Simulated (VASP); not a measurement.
# Zr3Pb (I4/mmm) in VASP: further runs

Runs on Zr3Pb. Level: PBEsol+D3(BJ). Tasks: single point.

Everything below comes from runs of VASP 6.6.1. Logs are shortened: lines on timing, memory, paths and dates and some standing lists are left out, and cuts for length are marked.

### Step 1. The cell of the first run

The structure is tetragonal, space group I4/mmm (No. 139). Conventional cell: a = 4.442 Å, b = 4.442 Å, c = 9.766 Å, α = 90.00°, β = 90.00°, γ = 90.00°. Zr (site symmetry -4m2) has 8 Zr at 3.14 to 3.30 Å and 4 Pb at 3.30 Å within 4.1 Å. Zr (site symmetry 4/mmm) has 4 Pb at 3.14 Å and 8 Zr at 3.30 Å within 4.1 Å. Pb (site symmetry 4/mmm) has 12 Zr at 3.14 to 3.30 Å within 4.1 Å.

### Step 2. Single point, PBEsol+D3(BJ)

Contents of INCAR:

```
PREC = Accurate
ENCUT = 520
EDIFF = 1E-6
ISMEAR = -1
SIGMA = 0.15
LREAL = False
LASPH = True
NELM = 80
ALGO = Normal
ISIF = 2
LWAVE = False
LCHARG = False
GGA = PS
IVDW = 12
NBANDS = 33
```

Contents of KPOINTS:

```
regular mesh
0
Gamma
  7 7 7
```

Contents of POSCAR:

```
Zr3Pb
1.0
   -2.2211098478      2.2211098478      4.8830250890
    2.2211098478     -2.2211098478      4.8830250890
    2.2211098478      2.2211098478     -4.8830250890
Zr Pb
3 1
Direct
    0.7500000000      0.2500000000      0.5000000000
    0.2500000000      0.7500000000      0.5000000000
    0.5000000000      0.5000000000      0.0000000000
    0.0000000000      0.0000000000      0.0000000000
```

Potentials or basis: VASP PAW PBE potentials, release 64 (Zr_sv, Pb_d).

Started as:

```sh
$ cat potpaw_PBE.64/Zr_sv/POTCAR potpaw_PBE.64/Pb_d/POTCAR > POTCAR
$ mpirun -np 1 vasp_std > vasp.out
```

OUTCAR:

```text
PREC = Accurate
   ENCUT = 520
   EDIFF = 1E-6
   ISMEAR = -1
   LREAL = False
   LASPH = True
   NELM = 80
   ISIF = 2
   GGA = PS
   IVDW = 12
 IVDW          = 12

 ion  position               nearest neighbor table
   1  0.750  0.250  0.500-   2 3.14   2 3.14   2 3.14   2 3.14   4 3.30   3 3.30   4 3.30   4 3.30
                             3 3.30   3 3.30   4 3.30   3 3.30
   2  0.250  0.750  0.500-   1 3.14   1 3.14   1 3.14   1 3.14   4 3.30   3 3.30   4 3.30   3 3.30
                             4 3.30   4 3.30   3 3.30   3 3.30
   3  0.500  0.500  0.000-   4 3.14   4 3.14   4 3.14   4 3.14   2 3.30   1 3.30   2 3.30   1 3.30
                             2 3.30   2 3.30   1 3.30   1 3.30
   4  0.000  0.000  0.000-   3 3.14   3 3.14   3 3.14   3 3.14   2 3.30   1 3.30   2 3.30   2 3.30
                             1 3.30   1 3.30   2 3.30   1 3.30

  LATTYP: Found a body centered tetragonal cell.
 ALAT       =     4.4422196956
 C/A-ratio  =     2.1984617707

  Lattice vectors:

 A1 = (  -2.2211098478,   2.2211098478,   4.8830250890)
 A2 = (   2.2211098478,  -2.2211098478,   4.8830250890)
 A3 = (   2.2211098478,   2.2211098478,  -4.8830250890)

Analysis of symmetry for initial positions (statically):
=====================================================================
 Subroutine PRICEL returns:
 Original cell was already a primitive cell.

 Routine SETGRP: Setting up the symmetry group for a
 body centered tetragonal supercell.

 Subroutine GETGRP returns: Found 16 space group operations
 (whereof 16 operations were pure point group operations)
 out of a pool of 16 trial point group operations.

The static configuration has the point symmetry D_4h.

Analysis of symmetry for dynamics (positions and initial velocities):
=====================================================================
 Subroutine PRICEL returns:
 Original cell was already a primitive cell.

 Routine SETGRP: Setting up the symmetry group for a
 body centered tetragonal supercell.

 Subroutine GETGRP returns: Found 16 space group operations
 (whereof 16 operations were pure point group operations)
 out of a pool of 16 trial point group operations.

The dynamic configuration has the point symmetry D_4h.

 Subroutine INISYM returns: Found 16 space group operations
 (whereof 16 operations are pure point group operations),
 and found     1 'primitive' translations

----------------------------------------------------------------------------------------

                                     Primitive cell

  volume of cell :      96.3583

  direct lattice vectors                    reciprocal lattice vectors
    -2.221109848  2.221109848  4.883025089     0.000000000  0.225112684  0.102395542
     2.221109848 -2.221109848  4.883025089     0.225112684  0.000000000  0.102395542
     2.221109848  2.221109848 -4.883025089     0.225112684  0.225112684  0.000000000

  length of vectors
     5.806082322  5.806082322  5.806082322     0.247306627  0.247306627  0.318357411

  position of ions in fractional coordinates (direct lattice)
     0.750000000  0.250000000  0.500000000
     0.250000000  0.750000000  0.500000000
     0.500000000  0.500000000  0.000000000
     0.000000000  0.000000000  0.000000000

  ion indices of the primitive-cell ions
   primitive index   ion index
                 1           1
                 2           2
                 3           3
                 4           4

----------------------------------------------------------------------------------------

 KPOINTS: regular mesh

Automatic generation of k-mesh.
 Grid dimensions read from file:
 generate k-points for:    7    7    7

 Generating k-lattice:

  Cartesian coordinates                     Fractional coordinates (reciprocal lattice)
     0.000000000  0.032158955  0.014627935     0.142857143  0.000000000  0.000000000
     0.032158955  0.000000000  0.014627935     0.000000000  0.142857143  0.000000000
     0.032158955  0.032158955  0.000000000     0.000000000  0.000000000  0.142857143

  Length of vectors
     0.035329518  0.035329518  0.045479630

  Shift w.r.t. Gamma in fractional coordinates (k-lattice)
     0.000000000  0.000000000  0.000000000

 Subroutine IBZKPT returns following result:
 ===========================================

 Found     40 irreducible k-points:

 Following reciprocal coordinates:
            Coordinates               Weight
  0.000000  0.000000  0.000000      1.000000
  0.142857  0.000000  0.000000      8.000000
  0.285714 -0.000000  0.000000      8.000000
  0.428571  0.000000 -0.000000      8.000000
  0.142857  0.142857  0.000000      8.000000
  0.285714  0.142857  0.000000     16.000000
[... 16 lines left out ...]
 -0.142857  0.285714  0.142857      8.000000
 -0.428571  0.428571  0.142857      8.000000
 [... further k-points ...]
   k-points           NKPTS =     40   k-points in BZ     NKDIM =     40   number of bands    NBANDS=     33
   number of dos      NEDOS =    301   number of ions     NIONS =      4
   total plane-waves  NPLWV = 110592
   dimension x,y,z NGX =    48 NGY =   48 NGZ =   48
   dimension x,y,z NGXF=    96 NGYF=   96 NGZF=   96
   ions per type =               3   1
   NGX,Y,Z   is equivalent  to a cutoff of  13.74, 13.74, 13.74 a.u.
   NGXF,Y,Z  is equivalent  to a cutoff of  27.49, 27.49, 27.49 a.u.
 SYSTEM =  unknown system
   PREC   = accura    normal or accurate (medium, high low for compatibility)
   ISTART =      0    job   : 0-new  1-cont  2-samecut
   ICHARG =      2    charge: 1-file 2-atom 10-const
   ISPIN  =      1    spin polarized calculation?
   LNONCOLLINEAR =      F non collinear calculations
   LSORBIT =      F    spin-orbit coupling
   LASPH  =      T    aspherical Exc in radial PAW
   ENCUT  =  520.0 eV  38.22 Ry    6.18 a.u.  10.80 10.80 10.80*2*pi/ulx,y,z
   NELM   =     80;   NELMIN=  2; NELMDL= -5     # of ELM steps
   EDIFF  = 0.1E-05   stopping-criterion for ELM
   LREAL  =      F    real-space projection
[... 7 lines left out ...]
   TEBEG  =    0.0;   TEEND  =   0.0 temperature during run
   PSTRESS=    0.0 pullay stress
   NELECT =      50.0000    total number of electrons
   NUPDOWN=      -1.0000    fix difference up-down
   EMIN   =  10.00;   EMAX   =-10.00  energy-range for DOS
   EFERMI =   0.00;   METHOD = LEGACY
   ISMEAR =    -1;   SIGMA  =   0.15  broadening in eV -4-tet -1-fermi 0-gaus
   EFERMI_NEDOS =   21; number of points for ismear=-14 and -15
   IALGO  =     38    algorithm
   IMIX   =      4    mixing-type and parameters
     AMIX     =   0.40;   BMIX     =  1.00
     AMIX_MAG =   1.60;   BMIX_MAG =  1.00
  volume/ion in A,a.u.               =      24.09       162.56
  Fermi-wavevector in a.u.,A,eV,Ry     =   1.315533  2.485997 23.546619  1.730628
  Thomas-Fermi vector in A             =   2.445709
   LORBIT       =      0    0 simple, 1 ext, 2 COOP (PROOUT), +10 PAW based schemes
   GGA     = PS    functional components
   LHFCALC =     F    Hartree Fock is set to
   AEXX    =    0.0000 exact exchange contribution
   IVDW    =    12    specifies the selected vdW correction
   LEPSILON=     F    determine dielectric tensor
   LRPA    =     F    only Hartree local field effects (RPA)
 non-spin polarized calculation
  energy-cutoff  :      520.00
  volume of cell :       96.36
 maximum number of plane-waves:      2620
 NGX is ok and might be reduce to    48
   NGX = 21   NGY = 21   NGZ = 21

 number of electron      50.0000001 magnetization

 Free energy of the ion-electron system (eV)
  ---------------------------------------------------
  ext. energy  EPLUGINS =         0.00000000
  ---------------------------------------------------
  free energy    TOTEN  =       -32.00452289 eV

  energy without entropy =      -31.67241600  energy(sigma->0) =      -31.83846945

 E-fermi :   8.7970     XC(G=0): -11.1593

 val. band max:        8.7639459481   @ k =  -0.4286   0.4286   0.1429
 cond. band min:       8.8195960200   @ k =   0.4286   0.4286  -0.0000
 fundamental gap:      0.0556500719
 Fermi energy:         8.7970181825

 k-point     1 :       0.0000    0.0000    0.0000
  band No.  band energies     occupation
      1     -40.0908      2.00000
      2     -39.9764      2.00000
      3     -39.8830      2.00000
      4     -18.3485      2.00000
      5     -18.2352      2.00000
      6     -18.2352      2.00000
[... 25 lines left out ...]
     32      11.9422      0.00000
     33      12.0050      0.00000

 k-point     2 :       0.1429    0.0000    0.0000
  band No.  band energies     occupation
      1     -40.0870      2.00000
      2     -39.9743      2.00000
      3     -39.8887      2.00000
      4     -18.3357      2.00000
      5     -18.2686      2.00000
      6     -18.2527      2.00000
[... 25 lines left out ...]
     32      11.6607      0.00000
     33      12.1597      0.00000

 k-point     3 :       0.2857   -0.0000    0.0000
  band No.  band energies     occupation
      1     -40.0784      2.00000
      2     -39.9664      2.00000
      3     -39.9048      2.00000
      4     -18.3284      2.00000
      5     -18.2717      2.00000
      6     -18.2621      2.00000
[... 25 lines left out ...]
     32      11.4564      0.00000
     33      12.0632      0.00000

 k-point     4 :       0.4286    0.0000   -0.0000
  band No.  band energies     occupation
      1     -40.0718      2.00000
      2     -39.9503      2.00000
      3     -39.9272      2.00000
      4     -18.3561      2.00000
      5     -18.2654      2.00000
      6     -18.1903      2.00000
[... 25 lines left out ...]
     32      10.8943      0.00000
     33      11.2221      0.00000

 k-point     5 :       0.1429    0.1429    0.0000
  band No.  band energies     occupation
      1     -40.0822      2.00000
      2     -39.9737      2.00000
      3     -39.8939      2.00000
      4     -18.3214      2.00000
      5     -18.2990      2.00000
      6     -18.2817      2.00000
[... 604 lines left out ...]
 k-point    22 :      -0.2857    0.2857    0.1429
  band No.  band energies     occupation
      1     -40.0724      2.00000
      2     -39.9473      2.00000
      3     -39.9294      2.00000
      4     -18.3497      2.00000
      5     -18.2803      2.00000
      6     -18.2568      2.00000
[... 25 lines left out ...]
     32      11.0648      0.00000
     33      11.6853      0.00000

 k-point    23 :      -0.1429    0.2857    0.1429
  band No.  band energies     occupation
      1     -40.0733      2.00000
      2     -39.9480      2.00000
      3     -39.9281      2.00000
      4     -18.3424      2.00000
      5     -18.2575      2.00000
      6     -18.2398      2.00000
[... 25 lines left out ...]
     32      10.9489      0.00000
     33      11.5687      0.00000

 k-point    24 :      -0.4286    0.4286    0.1429
  band No.  band energies     occupation
      1     -40.0672      2.00000
      2     -39.9490      2.00000
      3     -39.9322      2.00000
      4     -18.3951      2.00000
      5     -18.2915      2.00000
      6     -18.2674      2.00000
[... 25 lines left out ...]
     32      11.7971      0.00000
     33      12.3053      0.00000

 [... further k-points ...]

------------------------ aborting loop because EDIFF is reached ----------------------------------------

 Edisp (eV)   -2.22460

 E8    (eV) :    -1.6352

  FORCE on cell =-STRESS in cart. coord.  units (eV):
  Direction    XX          YY          ZZ          XY          YZ          ZX
  --------------------------------------------------------------------------------------
  -------------------------------------------------------------------------------------
  Total      -6.22666    -6.22666    -6.35168     0.00000     0.00000     0.00000
  in kB    -103.53252  -103.53252  -105.61131     0.00000     0.00000     0.00000
  external pressure =     -104.23 kB  Pullay stress =        0.00 kB

 VOLUME and BASIS-vectors are now :
 -----------------------------------------------------------------------------
  energy-cutoff  :      520.00
  volume of cell :       96.36
      direct lattice vectors                 reciprocal lattice vectors
    -2.221109848  2.221109848  4.883025089     0.000000000  0.225112684  0.102395542
     2.221109848 -2.221109848  4.883025089     0.225112684  0.000000000  0.102395542
     2.221109848  2.221109848 -4.883025089     0.225112684  0.225112684  0.000000000

 POSITION                                       TOTAL-FORCE (eV/Angst)
 -----------------------------------------------------------------------------------
      0.00000      2.22111      2.44151         0.000000      0.000000      0.000000
      2.22111      0.00000      2.44151        -0.000000     -0.000000      0.000000
      0.00000      0.00000      4.88303        -0.000000      0.000000     -0.000000
      0.00000      0.00000      0.00000        -0.000000      0.000000     -0.000000
 -----------------------------------------------------------------------------------
    total drift:                                0.000000     -0.000000      0.000000

  FREE ENERGIE OF THE ION-ELECTRON SYSTEM (eV)
  ---------------------------------------------------
  free  energy   TOTEN  =       -34.2291201206 eV

  energy  without entropy=      -33.8970132281  energy(sigma->0) =      -34.06306667
```

Wall time 2.2 min (1 thread of Intel Xeon 6975P-C (Granite Rapids), shared host); peak memory 0.37 GiB.

Results:

| Item | Value |
| --- | --- |
| Free energy | -34.2291 eV |
| Pressure | -10.4 GPa |
| Band gap on the k mesh | zero (bands 25 and 26 overlap by 0.64 eV) |
| Dispersion energy per atom | -0.556 eV |

Stress tensor (GPa, compression positive):
```
-10.35   0.00   0.00
  0.00 -10.35   0.00
  0.00   0.00 -10.56
```

Caveat: the cell stands under tension; the PAW data sets were made with another functional, which shifts forces and pressure a little; spin-orbit coupling is left out, which moves the levels of the heavy elements.

### Step 3. Single point, PBEsol+D3(BJ)

This run uses another cell than the first one, of 25.02 Å³/atom.

Contents of INCAR:

```
SYSTEM = Zr3Pb
PREC = Accurate
ENCUT = 520
EDIFF = 1E-7
ISMEAR = -1
SIGMA = 0.15
LREAL = .FALSE.
LASPH = .TRUE.
NELM = 80
ALGO = Normal
ISIF = 2
LWAVE = .FALSE.
LCHARG = .FALSE.
GGA = PS
IVDW = 12
NBANDS = 33
```

Contents of KPOINTS:

```
Automatic mesh
0
G
  7 7 7
  0 0 0
```

Contents of POSCAR:

```
Zr3Pb
1.0
   -2.2492281473      2.2492281473      4.9448420955
    2.2492281473     -2.2492281473      4.9448420955
    2.2492281473      2.2492281473     -4.9448420955
Zr Pb
3 1
Direct
    0.7500000000      0.2500000000      0.5000000000
    0.2500000000      0.7500000000      0.5000000000
    0.5000000000      0.5000000000      0.0000000000
    0.0000000000      0.0000000000      0.0000000000
```

Potentials or basis: VASP PAW PBE potentials, release 64 (Zr_sv, Pb_d).

Started as:

```sh
$ cat potpaw_PBE.64/Zr_sv/POTCAR potpaw_PBE.64/Pb_d/POTCAR > POTCAR
$ mpirun -np 1 vasp_std > vasp.out
```

OUTCAR:

```text
SYSTEM = Zr3Pb
   PREC = Accurate
   ENCUT = 520
   EDIFF = 1E-7
   ISMEAR = -1
   LREAL = .FALSE.
   LASPH = .TRUE.
   NELM = 80
   ISIF = 2
   GGA = PS
   IVDW = 12
 IVDW          = 12

 ion  position               nearest neighbor table
   1  0.750  0.250  0.500-   2 3.18   2 3.18   2 3.18   2 3.18   4 3.34   3 3.34   4 3.34   4 3.34
                             3 3.34   3 3.34   4 3.34   3 3.34
   2  0.250  0.750  0.500-   1 3.18   1 3.18   1 3.18   1 3.18   4 3.34   3 3.34   4 3.34   3 3.34
[... 1074 lines left out ...]
  Direction    XX          YY          ZZ          XY          YZ          ZX
  --------------------------------------------------------------------------------------
  -------------------------------------------------------------------------------------
  Total      -7.96823    -7.96823    -7.99515     0.00000     0.00000     0.00000
  in kB    -127.58301  -127.58301  -128.01406     0.00000     0.00000     0.00000
  external pressure =     -127.73 kB  Pullay stress =        0.00 kB

 VOLUME and BASIS-vectors are now :
 -----------------------------------------------------------------------------
  energy-cutoff  :      520.00
  volume of cell :      100.06
      direct lattice vectors                 reciprocal lattice vectors
    -2.249228147  2.249228147  4.944842096     0.000000000  0.222298481  0.101115463
     2.249228147 -2.249228147  4.944842096     0.222298481  0.000000000  0.101115463
     2.249228147  2.249228147 -4.944842096     0.222298481  0.222298481  0.000000000

 POSITION                                       TOTAL-FORCE (eV/Angst)
 -----------------------------------------------------------------------------------
      0.00000      2.24923      2.47242        -0.000000     -0.000000      0.000000
      2.24923      0.00000      2.47242         0.000000      0.000000      0.000000
      0.00000      0.00000      4.94484         0.000000      0.000000     -0.000000
      0.00000      0.00000      0.00000         0.000000      0.000000     -0.000000
 -----------------------------------------------------------------------------------
    total drift:                                0.000000     -0.000000      0.000000

  FREE ENERGIE OF THE ION-ELECTRON SYSTEM (eV)
  ---------------------------------------------------
  free  energy   TOTEN  =       -33.9617417603 eV

  energy  without entropy=      -33.6188608649  energy(sigma->0) =      -33.79030131
```

stdout:

```text
POSCAR found type information on POSCAR ZrPb
 POSCAR found :  2 types and       4 ions
 scaLAPACK will be used
 -----------------------------------------------------------------------------
|                                                                             |
|                                                                             |
|     You enforced a specific xc type in the INCAR file but a different       |
|     I HOPE YOU KNOW WHAT YOU ARE DOING!                                     |
|                                                                             |
 -----------------------------------------------------------------------------

 LDA part: xc-table for (Slater+PW92), standard interpolation
 POSCAR, INCAR and KPOINTS ok, starting setup
 FFT: planning ... GRIDC
 FFT: planning ... GRID_SOFT
 FFT: planning ... GRID
 WAVECAR not read
 entering main loop
```

Wall time 2.3 min (1 thread of Intel Xeon 6975P-C (Granite Rapids), shared host); peak memory 0.39 GiB.

What came out:

| Item | Value |
| --- | --- |
| Free energy | -33.9617 eV |
| Pressure | -12.8 GPa |
| Band gap on the k mesh | zero (bands 25 and 26 overlap by 0.63 eV) |
| Dispersion energy per atom | -0.535 eV |

Caveat: the cell stands under tension; the PAW data sets were made with another functional, which shifts forces and pressure a little; spin-orbit coupling is left out, which moves the levels of the heavy elements.

(Part 1 of 2 ends here.)

The gap in the log of VASP goes by the Fermi energy; the results here count the filled bands.